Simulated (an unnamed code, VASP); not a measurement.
# ZrO2 (Cubic zirconia) in two plane-wave programs, part 2 of 2

Wanted: the spread between two codes on one cell, functional and k mesh. The cell is taken from a series of runs on this material, whose earlier steps may have relaxed, scaled, displaced or heated it; both programs get it as it stands.

VASP 6.6.1 and the unnamed code.

So far: Starting point; VASP: zone-centre phonons, LDA.

## (3) the unnamed code: zone-centre phonons, LDA

Level of this step: the unnamed code beside VASP: Kohn-Sham DFT, plane waves, LDA (unnamed code).

The unnamed code runs on its PAW soft_1 files.

The same cell, functional (in two slightly different forms) and mesh now go to the unnamed code, which takes its cutoff from its data sets.

The input, input.yaml:

```yaml
crystal:
  lattice:
    - [-0.0829390217, 2.4956464182, 2.522510332]
    - [2.4956464182, -0.0829390217, 2.522510332]
    - [2.4127073965, 2.4127073965, 0.0]
  atoms:
    - { symbol: O, position: [0.2555228484, 0.2555228484, 0.2444771516] }
    - { symbol: O, position: [0.7444771516, 0.7444771516, 0.7555228484] }
    - { symbol: Zr, position: [0.0, 0.0, 0.0] }
kpoints:
  mp_grid: { grid: [8, 8, 8] }
hamiltonian:
  xc: lda
  pseudopotentials: { kind: paw, paw: { folder: soft_1 }, xc_functional: pbe }
scf:
  occupations: { method: fixed }
output:
  eigenvalues: true
phonons:
  method: dfpt
```

Launch:

```sh
dft run input.yaml --threads 4 --pin off --max-ram 10240MiB --backend cpu --events-out ev --progress --plain --runs-dir out
```

Numbers of over 12 decimals in the logs are rounded to 6 here.

The program printed:

```text
zone centre: on kpoints.mp_grid the ground state, and the responses unless they are solved on pairs of k-points, stand on 150 of the mesh's 512 k-points, reduced under 2 symmetry operations, with k and −k counted as one. Each operation leaves every solved displacement unchanged or reverses it
Engine: dft, x86_64-unknown-linux-gnu
Pseudopotentials: kind: paw
Pseudopotential: O, paw, valence charge 6, recommended cutoff 420 eV (normal), soft_1/O.paw
Pseudopotential: Zr, paw, valence charge 12, recommended cutoff 420 eV (normal), soft_1/Zr.paw
Functional definition: SPW92
  exchange = slater_x
  correlation = pw_c
Crystal: 3 atoms, lattice volume = 31.387 Å³
Basis set: ecut = 420 eV, 591 PW (Γ), exchange–correlation on 48×48×48 points (8 copies of the dense FFT grid, shifted against one another)
Bands: 16, of which v1, the nominal top of the filled ones, is band 12 counted from 1 (11 counted from 0)
Symmetry: 8 space group operations
k-points: 150 of 512 (irreducible under 2 space group operations, time reversal used)
Non-local potential: O, projectors of the file, l = 0: 2, l = 1: 2, l = 2: 1
Non-local potential: Zr, projectors of the file, l = 0: 3, l = 1: 2, l = 2: 2, l = 3: 1
PAW form: soft (Blöchl's): semilocal exchange-correlation on the pseudo side does not see the compensation charge
PAW frozen core: O, regenerated for the run's functional, and the local potential with it (the file was generated under x = pbe(κ = 0.804, μ = 0.219515), c = pbe(β = 0.066725))
PAW frozen core: Zr, regenerated for the run's functional, and the local potential with it (the file was generated under x = pbe(κ = 0.804, μ = 0.219515), c = pbe(β = 0.066725))
PAW one-centre angular grid: O, 110 points (default); XC on 64 Gauss nodes
PAW one-centre angular grid: Zr, 590 points (default); XC on 64 Gauss nodes
Initial density: superposition of atomic densities (chi_scale 0.1, normalization cell, long waves kept (reshape's long-wave potential 0.00 eV rms))
Initial wavefunctions: pseudopotential atomic-orbital guess
Functional: x = slater, c = lda
SCF iter   1: F=—  HF=-5193.723616 eV  |F-HF|=—  |Δ(HF+E_count)|=         —  Δρ=5.72e-2  dr2=9.57e-1  ethr=3.10e-3  ⟨swp⟩=4.0  Hψ=10632  notcnv=0  defer=298
preconditioner: auto → none  [insulator: Δε(μ)=3.660 eV  Ē_g=17.672 eV  n_scr=14 (ndim 8)  ℏωp=31.1 eV  f_vac=0.000  ε∞_Penn≈4.1]
SCF iter   2: F=—  HF=-5193.565398 eV  |F-HF|=—  |Δ(HF+E_count)|=   1.58e-1  Δρ=3.62e-2  dr2=2.19e-1  ethr=3.10e-3  ⟨swp⟩=2.6  Hψ=4890  notcnv=0  defer=300
SCF iter   3: F=—  HF=-5193.558070 eV  |F-HF|=—  |Δ(HF+E_count)|=   7.33e-3  Δρ=1.78e-2  dr2=1.11e-1  ethr=9.11e-4  ⟨swp⟩=2.0  Hψ=3881  notcnv=0  defer=300
SCF iter   4: F=—  HF=-5193.538417 eV  |F-HF|=—  |Δ(HF+E_count)|=   1.97e-2  Δρ=2.82e-3  dr2=1.16e-3  ethr=4.61e-4  ⟨swp⟩=2.0  Hψ=3657  notcnv=0  defer=300
SCF iter   5: F=—  HF=-5193.538881 eV  |F-HF|=—  |Δ(HF+E_count)|=   4.65e-4  Δρ=3.35e-4  dr2=1.92e-5  ethr=4.85e-6  ⟨swp⟩=2.0  Hψ=4675  notcnv=0  defer=300
SCF iter   6: F=—  HF=-5193.538885 eV  |F-HF|=—  |Δ(HF+E_count)|=   3.68e-6  Δρ=9.06e-5  dr2=2.92e-6  ethr=7.99e-8  ⟨swp⟩=2.0  Hψ=4075  notcnv=0  defer=30
SCF iter   7: F=—  HF=-5193.538884 eV  |F-HF|=—  |Δ(HF+E_count)|=   8.81e-7  Δρ=2.09e-5  dr2=1.68e-7  ethr=1.21e-8  ⟨swp⟩=3.0  Hψ=4442  notcnv=0  defer=1
SCF iter   8: F=—  HF=-5193.538884 eV  |F-HF|=—  |Δ(HF+E_count)|=   6.88e-8  Δρ=2.13e-6  dr2=1.51e-9  ethr=6.98e-10  ⟨swp⟩=2.8  Hψ=4440  notcnv=0  defer=1
SCF iter   9: F=-5193.538884 eV  HF=-5193.538884 eV  |F-HF|=5.46e-12  |Δ(HF+E_count)|=  1.73e-10  Δρ=1.40e-7  dr2=5.81e-12  ethr=1.00e-12  ⟨swp⟩=7.8  Hψ=13923  notcnv=0
SCF 1 converged in 9 iterations: F = -5193.538884 eV  dr2 = 5.81e-12
  greatest PAW one-centre occupation: 0.994 electrons in one spin orbital (limit 2), on the Zr atom at site 2 (counted from 0), in its partial waves of l = 0
DFPT response loops at Γ: preconditioner auto → none (the input reference at scf.mixing.eps_inf says where Resta's filter doesn't serve); β = 0.50; Broyden in place of MSR1
SCF converged after 9 iterations
Free energy (F): -5193.538884 eV
Harris-Foulkes:  -5193.538884 eV  (|F-HF|=5.46e-12)
Internal energy: -5193.538884 eV  (E = F + TS)
E sigma→0 (E₀):  -5193.538884 eV
Fermi energy:    12.578140 eV
--- Per-component energies (eV) ---
  E_band       = -49.544207
  E_kinetic    = 657.498538
  E_local      = -1077.191271  (includes V_loc(G=0)·N_el)
  E_nonlocal   = 184.672336
  E_hartree    = 369.439445
  E_xc         = -297.490881
  E_vxc        = -367.579857  (∫ρ·V_xc dr)
  E_paw        = -3162.075634  (= ΣΔE_a)
  E_vpaw       = -185.824413  (= ΣTr[D̂ρ^β])
  E_aug_tail   = 0.001590  (compensation charges beyond the density's cutoff)
  E_ewald      = -1868.957250
  E_core_change = 0.564243  (= ΣΔE_core)
  E_smearing   = -0.000000  (= −TS)
  E_closure    = 0.000000  (closes the sum)
  Σ components = -5193.538884   (vs F -5193.538884, Δ=0.00e0)
--- Band table (eV; the first three rows and the last of 150) ---
  k-point 0: bands = [... 8 lower, 7.1360, 11.9011, 11.9525, 12.1126, 15.8465, 16.0190, 19.3043, 22.3598]
  k-point 1: bands = [... 8 lower, 7.5757, 11.5441, 11.6122, 11.7547, 16.2378, 16.3257, 19.7775, 22.0875]
  k-point 2: bands = [... 8 lower, 8.6529, 10.7838, 11.1387, 11.1570, 16.7049, 16.8515, 19.6645, 21.5917]
  k-point 149: bands = [... 8 lower, 9.5138, 10.6914, 11.3198, 12.4711, 16.3503, 17.4912, 18.7365, 19.7877]
--- Phonons (Γ-DFPT): 4 representative perturbations + reference, on 150 of 512 k-points (Σ response iterations 12) ---
  k mesh reduced under 2 symmetry operations, with k and −k counted as one. Each operation leaves every solved displacement unchanged or reverses it
  ASR residual: 4.838e-5 → 0.000e0 eV/Å²; symmetrization residual: 1.916e-6 eV/Å²
  ASR residual per site (eV/Å²): 4.37e-5 4.37e-5 4.84e-5
  Γ frequencies (cm⁻¹): 0.00 0.00 0.00 240.40 281.01 302.22 582.88 588.68 599.23
  non-analytic LO–TO correction: not included (Born effective charges unavailable; polar crystals: no LO–TO splitting at Γ)
```

It took 25 s on 4 threads of Intel Xeon at 2.50GHz (Skylake/Cascade Lake), shared host; peak memory 0.53 GiB.

In the SCF lines HF is the Harris–Foulkes energy and dr2 the Hartree energy of the density residual, in eV; the loop may stop once dr2 is under the threshold and the program's other checks hold. Hψ counts applications of the Hamiltonian.

## (4) Differences

Known differences besides the potentials themselves: fixed occupations in the unnamed code, narrow Gaussian smearing in VASP; the cutoff is 420 eV in the unnamed code and 600 eV in VASP; VASP's log shows a relativistic correction to its local exchange, the unnamed code's none. Total energies have different zeros and are not compared.

Both answers:

```
             quantity  unnamed  VASP  difference
optical mode 1 (cm⁻¹)   240.4  245.4     -2.04 %
optical mode 2 (cm⁻¹)   281.0  287.1     -2.12 %
optical mode 3 (cm⁻¹)   302.2  308.9     -2.15 %
optical mode 4 (cm⁻¹)   582.9  585.7     -0.48 %
optical mode 5 (cm⁻¹)   588.7  591.0     -0.40 %
optical mode 6 (cm⁻¹)   599.2  602.6     -0.57 %
```

Modes are paired by rising frequency, not by their patterns, so a pair may set unlike modes beside each other; they are those without the splitting of longitudinal modes.

## (5) Outcome

| Property | Result |
| --- | --- |
| r.m.s. difference of the optical zone-centre modes, each program's sorted by frequency (zone-centre phonons, LDA) | 4.7 cm⁻¹ |
| difference in optical mode 3 (zone-centre phonons, LDA) | -2.2 % |

The r.m.s. difference of the optical zone-centre modes, each program's sorted by frequency is 4.7 cm⁻¹ (zone-centre phonons, LDA). Among the rows given in per cent, the largest difference of the zone-centre phonons, LDA pair is in optical mode 3, -2.2 %. Such differences can come from data sets, numerical settings and the points named under the comparisons, not from the functional's error against experiment.

[Lines on the potential files, build, host, timing and source positions are cut from VASP's logs without a mark.]

[Logs are printed without paths, hosts, clocks, repeated set-up lines and the standing remarks that a program may print on its own settings, such as how far it seeks lower states.]

[Hosts, paths, dates, database ids (printed as entryN), source tags and the programs' standing remarks are cut or masked in the printed files.]

[VASP runs that did not converge can be left out without a line of their own.]
